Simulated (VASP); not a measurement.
A calculation with VASP 6.6.1 of TiTc (ASE script, Cartesian positions):

The input run.py:

```python
from ase.calculators.vasp import Vasp
from ase.dft.bandgap import bandgap
from ase.io import read

atoms = read('TiTc.xyz')
calc = Vasp(
    directory='calc',
    xc='pbesol',
    pp='PBE',
    setups='materialsproject',
    prec='Accurate',
    encut=520,
    ediff=1e-06,
    ismear=0,
    sigma=0.02,
    lreal=False,
    lasph=True,
    nelm=60,
    algo='Fast',
    isif=2,
    lwave=False,
    lcharg=True,
    lelf=True,
    lvhar=True,
    kpts=[9, 9, 9],
    gamma=True,
    nbands=18,
)
atoms.calc = calc

print('energy (eV):', atoms.get_potential_energy())
print('free energy (eV):', atoms.get_potential_energy(force_consistent=True))
print('forces (eV/A):')
print(atoms.get_forces())
print('stress (eV/A^3, Voigt):', atoms.get_stress())
print('Fermi level (eV):', calc.get_fermi_level())
gap, top, bottom = bandgap(calc)
print('band gap (eV):', gap, 'from (spin, k, band)', top, 'to', bottom)
```

Contents of TiTc.xyz:

```xyz
2
Lattice="3.1100000000 0.0000000000 0.0000000000 0.0000000000 3.1100000000 0.0000000000 0.0000000000 0.0000000000 3.1100000000" Properties=species:S:1:pos:R:3 pbc="T T T"
Tc     0.0000000000      0.0000000000      0.0000000000
Ti     1.5550000000      1.5550000000      1.5550000000
```

Potentials or basis: VASP PAW PBE potentials, release 64 (Tc_pv, Ti_pv).

The run is started by

```sh
$ python run.py
```

Write the same calculation in another form: native input, structure from a POSCAR.

As run:

File INCAR:

```
SYSTEM = TiTc
PREC     = Accurate       ! precision mode
ENCUT    = 520            ! plane-wave cutoff, eV
EDIFF    = 1E-6           ! SCF threshold, eV
ISMEAR   = 0              ! smearing method
SIGMA    = 0.02           ! smearing width, eV
LREAL    = .FALSE.        ! projectors in reciprocal space
LASPH    = .TRUE.         ! aspherical terms in the spheres
NELM     = 80             ! most SCF steps
ALGO     = Normal         ! electronic algorithm
ISIF     = 2              ! what is computed and relaxed
LWAVE    = .FALSE.        ! write WAVECAR
LCHARG   = .FALSE.        ! write CHGCAR
GGA      = PS             ! functional
NBANDS   = 18             ! bands
```

KPOINTS

```
Automatic mesh
0
G
  9 9 9
  0 0 0
```

File POSCAR:

```
TiTc
1.0
    3.1100000000      0.0000000000      0.0000000000
    0.0000000000      3.1100000000      0.0000000000
    0.0000000000      0.0000000000      3.1100000000
Tc Ti
1 1
Direct
    0.0000000000      0.0000000000      0.0000000000
    0.5000000000      0.5000000000      0.5000000000
```

Potentials or basis: VASP PAW PBE potentials, release 64 (Tc_pv, Ti_pv).

Run with:

```console
$ cat potpaw_PBE.64/Tc_pv/POTCAR potpaw_PBE.64/Ti_pv/POTCAR > POTCAR
$ mpirun -np 1 vasp_std > vasp.out
```

Both were run:

|  | ASE script, Cartesian positions | native input, structure from a POSCAR |
| --- | --- | --- |
| Pressure | -8.2 GPa | -8.3 GPa |
| Band gap on the k mesh | none (metal or under the smearing width) | none (metal or under the smearing width) |

Keys that steer only the numerical path or the files written may differ.

Caveat: the PAW data sets were made with another functional, which shifts forces and pressure a little.

Of two timed runs behind this (PBEsol single point; inputs of 2 atoms), the shorter took 6 s of wall time and the longer 9.3 s, on one MPI rank of Intel Xeon 6975P-C (Granite Rapids). The hosts were shared with other jobs, which can slow a run.
